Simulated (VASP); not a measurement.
# Sc5HC in VASP: single point with PBEsol

Aim: the single point of Sc5HC with PBEsol.

Everything below comes from runs of VASP 6.6.1. Logs are shortened: lines on timing, memory, paths and dates and some standing lists are left out, and cuts for length are marked.

**1. The cell of the first run**

The cell holds a slab with vacuum, 7 atoms: a = 3.277 Å, b = 3.277 Å, c = 30.265 Å, α = 90.00°, β = 90.00°, γ = 120.00°.

**2. Single point, PBEsol**

File INCAR:

```
SYSTEM = Sc5HC
PREC = Accurate
ENCUT = 520
EDIFF = 1E-6
ISMEAR = 0
SIGMA = 0.1
LREAL = .FALSE.
LASPH = .TRUE.
NELM = 100
ALGO = Normal
ISIF = 2
LWAVE = .FALSE.
LCHARG = .FALSE.
LDIPOL = .TRUE.
IDIPOL = 3
DIPOL = 0.5 0.5 0.518
GGA = PS
NBANDS = 39
```

File KPOINTS:

```
Automatic mesh
0
G
  9 9 1
  0 0 0
```

File POSCAR:

```
Sc5HC
1.0
    3.2769193512      0.0000000000      0.0000000000
   -1.6384596756      2.8378954042      0.0000000000
    0.0000000000      0.0000000000     30.2650156205
Sc C H
5 1 1
Direct
    0.6666666667      0.3333333333      0.2808523249
    0.3333333333      0.6666666667      0.3648190387
    0.6672817261      0.3327182739      0.4490939276
    0.3331831122      0.6668168878      0.5329789998
    0.6626888099      0.3373111901      0.6345017567
    0.3262266636     -0.3262266636      0.6641292145
    0.3814744878     -0.3814744878      0.6993919555
```

Potentials or basis: VASP PAW PBE potentials, release 64 (Sc_sv, C, H).

On the command line:

```bash
cat potpaw_PBE.64/Sc_sv/POTCAR potpaw_PBE.64/C/POTCAR potpaw_PBE.64/H/POTCAR > POTCAR
mpirun -np 1 vasp_std > vasp.out
```

OUTCAR:

```text
SYSTEM = Sc5HC
   PREC = Accurate
   ENCUT = 520
   EDIFF = 1E-6
   ISMEAR = 0
   LREAL = .FALSE.
   LASPH = .TRUE.
   NELM = 100
   ISIF = 2
   GGA = PS

 ion  position               nearest neighbor table
   1  0.667  0.333  0.281-   2 3.17   2 3.17   2 3.17
   2  0.333  0.667  0.365-   1 3.17   1 3.17   1 3.17   3 3.17   3 3.17   3 3.18
   3  0.667  0.333  0.449-   4 3.16   4 3.16   4 3.17   2 3.17   2 3.17   2 3.18
   4  0.333  0.667  0.533-   3 3.16   3 3.16   3 3.17
   5  0.663  0.337  0.635-   6 2.09   6 2.09   6 2.11
   6  0.326  0.674  0.664-   7 1.11   5 2.09   5 2.09   5 2.11
   7  0.381  0.619  0.699-   6 1.11

  LATTYP: Found a hexagonal cell.
 ALAT       =     3.2769193512
 C/A-ratio  =     9.2358133896

  Lattice vectors:

 A1 = (   3.2769193512,   0.0000000000,   0.0000000000)
 A2 = (  -1.6384596756,   2.8378954042,   0.0000000000)
 A3 = (   0.0000000000,   0.0000000000,  30.2650156205)

Analysis of symmetry for initial positions (statically):
=====================================================================
 Subroutine PRICEL returns:
 Original cell was already a primitive cell.

 Routine SETGRP: Setting up the symmetry group for a
 hexagonal supercell.

 Subroutine GETGRP returns: Found  2 space group operations
 (whereof  2 operations were pure point group operations)
 out of a pool of 24 trial point group operations.

The static configuration has the point symmetry C_1h.

Analysis of symmetry for dynamics (positions and initial velocities):
=====================================================================
 Subroutine PRICEL returns:
 Original cell was already a primitive cell.

 Routine SETGRP: Setting up the symmetry group for a
 hexagonal supercell.

 Subroutine GETGRP returns: Found  2 space group operations
 (whereof  2 operations were pure point group operations)
 out of a pool of 24 trial point group operations.

The dynamic configuration has the point symmetry C_1h.

 Subroutine INISYM returns: Found  2 space group operations
 (whereof  2 operations are pure point group operations),
 and found     1 'primitive' translations

----------------------------------------------------------------------------------------

                                     Primitive cell

  volume of cell :     281.4512

  direct lattice vectors                    reciprocal lattice vectors
     3.276919351  0.000000000  0.000000000     0.305164666  0.176186902  0.000000000
    -1.638459676  2.837895404  0.000000000     0.000000000  0.352373804  0.000000000
     0.000000000  0.000000000 30.265015621     0.000000000  0.000000000  0.033041450

  length of vectors
     3.276919351  3.276919351 30.265015621     0.352373804  0.352373804  0.033041450

  position of ions in fractional coordinates (direct lattice)
     0.666666667  0.333333333  0.280852325
     0.333333333  0.666666667  0.364819039
     0.667281726  0.332718274  0.449093928
     0.333183112  0.666816888  0.532979000
     0.662688810  0.337311190  0.634501757
     0.326226664  0.673773336  0.664129215
     0.381474488  0.618525512  0.699391955

  ion indices of the primitive-cell ions
   primitive index   ion index
                 1           1
                 2           2
                 3           3
                 4           4
                 5           5
                 6           6
                 7           7

----------------------------------------------------------------------------------------

 KPOINTS: Automatic mesh

Automatic generation of k-mesh.
 Grid dimensions read from file:
 generate k-points for:    9    9    1

 Generating k-lattice:

  Cartesian coordinates                     Fractional coordinates (reciprocal lattice)
     0.033907185  0.019576322  0.000000000     0.111111111  0.000000000  0.000000000
     0.000000000  0.039152645  0.000000000     0.000000000  0.111111111  0.000000000
     0.000000000  0.000000000  0.033041450     0.000000000  0.000000000  1.000000000

  Length of vectors
     0.039152645  0.039152645  0.033041450

  Shift w.r.t. Gamma in fractional coordinates (k-lattice)
     0.000000000  0.000000000  0.000000000

 Subroutine IBZKPT returns following result:
 ===========================================

 Found     25 irreducible k-points:

 Following reciprocal coordinates:
            Coordinates               Weight
  0.000000  0.000000  0.000000      1.000000
  0.111111  0.000000  0.000000      4.000000
 -0.111111  0.111111  0.000000      2.000000
  0.222222  0.000000  0.000000      4.000000
 -0.222222  0.222222  0.000000      2.000000
  0.333333  0.000000  0.000000      4.000000
[... 16 lines left out ...]
 -0.222222 -0.444444  0.000000      4.000000
  0.444444  0.333333  0.000000      4.000000
   k-points           NKPTS =     25   k-points in BZ     NKDIM =     25   number of bands    NBANDS=     39
   number of dos      NEDOS =    301   number of ions     NIONS =      7
   total plane-waves  NPLWV = 138240
   dimension x,y,z NGX =    24 NGY =   24 NGZ =  240
   dimension x,y,z NGXF=    48 NGYF=   48 NGZF=  480
   ions per type =               5   1   1
   NGX,Y,Z   is equivalent  to a cutoff of  12.18, 12.18, 13.18 a.u.
   NGXF,Y,Z  is equivalent  to a cutoff of  24.35, 24.35, 26.37 a.u.
 SYSTEM =  Sc5HC
   PREC   = accura    normal or accurate (medium, high low for compatibility)
   ISTART =      0    job   : 0-new  1-cont  2-samecut
   ICHARG =      2    charge: 1-file 2-atom 10-const
   ISPIN  =      1    spin polarized calculation?
   LNONCOLLINEAR =      F non collinear calculations
   LSORBIT =      F    spin-orbit coupling
   LASPH  =      T    aspherical Exc in radial PAW
   ENCUT  =  520.0 eV  38.22 Ry    6.18 a.u.   6.09  6.09 56.27*2*pi/ulx,y,z
   NELM   =    100;   NELMIN=  2; NELMDL= -5     # of ELM steps
   EDIFF  = 0.1E-05   stopping-criterion for ELM
   LREAL  =      F    real-space projection
   EDIFFG = 0.1E-04   stopping-criterion for IOM
   NSW    =      0    number of steps for IOM
   IBRION =     -1    ionic relax: 0-MD 1-quasi-New 2-CG
   NFREE  =      0    steps in history (QN), initial steepest desc. (CG)
   ISIF   =      2    stress and relaxation
   ISYM   =      2    0-nonsym 1-usesym 2-fastsym
   POTIM  = 0.5000    time-step for ionic-motion
   TEBEG  =    0.0;   TEEND  =   0.0 temperature during run
   PSTRESS=    0.0 pullay stress
   NELECT =      60.0000    total number of electrons
   NUPDOWN=      -1.0000    fix difference up-down
   EMIN   =  10.00;   EMAX   =-10.00  energy-range for DOS
   EFERMI =   0.00;   METHOD = LEGACY
   ISMEAR =     0;   SIGMA  =   0.10  broadening in eV -4-tet -1-fermi 0-gaus
   EFERMI_NEDOS =   21; number of points for ismear=-14 and -15
   IALGO  =     38    algorithm
   IMIX   =      4    mixing-type and parameters
     AMIX     =   0.40;   BMIX     =  1.00
     AMIX_MAG =   1.60;   BMIX_MAG =  1.00
  volume/ion in A,a.u.               =      40.21       271.33
  Fermi-wavevector in a.u.,A,eV,Ry     =   0.977967  1.848090 13.012879  0.956420
  Thomas-Fermi vector in A             =   2.108706
   LORBIT       =      0    0 simple, 1 ext, 2 COOP (PROOUT), +10 PAW based schemes
   GGA     = PS    functional components
   LHFCALC =     F    Hartree Fock is set to
   AEXX    =    0.0000 exact exchange contribution
   IVDW    =     0    specifies the selected vdW correction
   LEPSILON=     F    determine dielectric tensor
   LRPA    =     F    only Hartree local field effects (RPA)
 non-spin polarized calculation
 Gauss-broadening in eV      SIGMA  =   0.10
  energy-cutoff  :      520.00
  volume of cell :      281.45
 maximum number of plane-waves:      7650
   NGX = 13   NGY = 13   NGZ =113

 dipolmoment           0.000000      0.000000     -0.004579 electrons x Angstroem

 number of electron      60.0000012 magnetization

 dipolmoment           0.000000      0.000000      0.052806 electrons x Angstroem

 Free energy of the ion-electron system (eV)
  ---------------------------------------------------
  ext. energy  EPLUGINS =         0.00000000
  ---------------------------------------------------
  free energy    TOTEN  =       -43.84586091 eV

  energy without entropy =      -43.77776414  energy(sigma->0) =      -43.81181252

 E-fermi :  -0.5320     XC(G=0):  -5.2738

 val. band max:       -0.5342026421   @ k =   0.2222   0.0000   0.0000
 cond. band min:      -0.5294292525   @ k =  -0.4444   0.3333   0.0000
 fundamental gap:      0.0047733895
 Fermi energy:        -0.5319780196

 k-point     1 :       0.0000    0.0000    0.0000
  band No.  band energies     occupation
      1     -50.0696      2.00000
      2     -49.8744      2.00000
      3     -49.5255      2.00000
      4     -49.4792      2.00000
      5     -48.2115      2.00000
      6     -28.8796      2.00000
[... 31 lines left out ...]
     38       1.0969      0.00000
     39       1.2118      0.00000

 k-point     2 :       0.1111    0.0000    0.0000
  band No.  band energies     occupation
      1     -50.0650      2.00000
      2     -49.8698      2.00000
      3     -49.5200      2.00000
      4     -49.4758      2.00000
      5     -48.2060      2.00000
      6     -28.8727      2.00000
[... 31 lines left out ...]
     38       1.2454      0.00000
     39       1.2904      0.00000

 k-point     3 :      -0.1111    0.1111    0.0000
  band No.  band energies     occupation
      1     -50.0650      2.00000
      2     -49.8698      2.00000
      3     -49.5200      2.00000
      4     -49.4758      2.00000
      5     -48.2060      2.00000
      6     -28.8727      2.00000
[... 31 lines left out ...]
     38       1.2453      0.00000
     39       1.2927      0.00000

 k-point     4 :       0.2222    0.0000    0.0000
  band No.  band energies     occupation
      1     -50.0534      2.00000
      2     -49.8581      2.00000
      3     -49.5058      2.00000
      4     -49.4676      2.00000
      5     -48.1920      2.00000
      6     -28.8559      2.00000
[... 31 lines left out ...]
     38       1.3414      0.00000
     39       1.4737      0.00000
[... 754 lines left out ...]
     38       1.1899      0.00000
     39       1.5955      0.00000

 k-point    23 :      -0.2222   -0.4444    0.0000
  band No.  band energies     occupation
      1     -50.0279      2.00000
      2     -49.8323      2.00000
      3     -49.4717      2.00000
      4     -49.4520      2.00000
      5     -48.1611      2.00000
      6     -28.8632      2.00000
[... 31 lines left out ...]
     38       1.1188      0.00000
     39       1.5939      0.00000

 k-point    24 :       0.4444    0.3333    0.0000
  band No.  band energies     occupation
      1     -50.0279      2.00000
      2     -49.8323      2.00000
      3     -49.4718      2.00000
      4     -49.4520      2.00000
      5     -48.1611      2.00000
      6     -28.8633      2.00000
[... 31 lines left out ...]
     38       1.0853      0.00000
     39       1.5784      0.00000

 [... further k-points ...]

------------------------ aborting loop because EDIFF is reached ----------------------------------------

 vacuum level on the upper side and lower side of the slab       (xc-potential included)         0.497        -0.513

  FORCE on cell =-STRESS in cart. coord.  units (eV):
  Direction    XX          YY          ZZ          XY          YZ          ZX
  --------------------------------------------------------------------------------------
  -------------------------------------------------------------------------------------
  Total        1.7456120      1.7267603     -0.3353568     -0.0163260     -0.0060855      0.0105402
  in kB        9.9369992      9.8296851     -1.9090384     -0.0929367     -0.0346420      0.0600005
  external PRESSURE =       5.9525487 kB  Pullay stress =       0.0000000 kB

 VOLUME and BASIS-vectors are now :
 -----------------------------------------------------------------------------
  energy-cutoff  :      520.00
  volume of cell :      281.45
      direct lattice vectors                 reciprocal lattice vectors
     3.276919351  0.000000000  0.000000000     0.305164666  0.176186902  0.000000000
    -1.638459676  2.837895404  0.000000000     0.000000000  0.352373804  0.000000000
     0.000000000  0.000000000 30.265015621     0.000000000  0.000000000  0.033041450

 POSITION                                       TOTAL-FORCE (eV/Angst)
 -----------------------------------------------------------------------------------
      1.63846      0.94597      8.50000         0.000223     -0.000129      0.155687
     -0.00000      1.89193     11.04125        -0.000467      0.000270     -0.161884
      1.64148      0.94422     13.59183         0.000921     -0.000532      0.003852
     -0.00074      1.89236     16.13062        -0.002092      0.001208     -0.003295
      1.61891      0.95725     19.20321         0.005692     -0.003287     -0.054195
     -0.03493      1.91210     20.09988        -0.016410      0.009474      0.019953
      0.23663      1.75531     21.16711         0.012133     -0.007005      0.039883
 -----------------------------------------------------------------------------------
    total drift:                                0.000216     -0.000125      0.000903

  FREE ENERGIE OF THE ION-ELECTRON SYSTEM (eV)
  ---------------------------------------------------
  free  energy   TOTEN  =       -43.8458609082 eV

  energy  without entropy=      -43.7777641368  energy(sigma->0) =      -43.81181252

 vacuum level on the upper side and lower side of the slab         4.051         3.024
```

Run time: 13 min. Hardware: 1 thread of Intel Xeon Platinum 8488C (Sapphire Rapids), shared host; peak memory 0.49 GiB.

Results:

| Item | Value |
| --- | --- |
| Free energy | -43.8459 eV |
| Largest force | 0.162 eV/Å |
| Band gap on the k mesh | zero (bands 30 and 31 overlap by 0.18 eV) |

Forces on the atoms (eV/Å):
```
Sc   0.000  0.000  0.156
Sc   0.000  0.000 -0.162
Sc   0.001 -0.001  0.004
Sc  -0.002  0.001 -0.003
Sc   0.006 -0.003 -0.054
C   -0.016  0.009  0.020
H    0.012 -0.007  0.040
```

Levels at points of the mesh, in eV from the Fermi level:
```
           k point  band 27  band 28  band 29  band 30  band 31  band 32  band 33  band 34
(0.00, 0.00, 0.00)    -0.61    -0.54    -0.30     0.06     0.74     1.15     1.39     1.39
```

Caveat: the PAW data sets were made with another functional, which shifts forces and pressure a little.
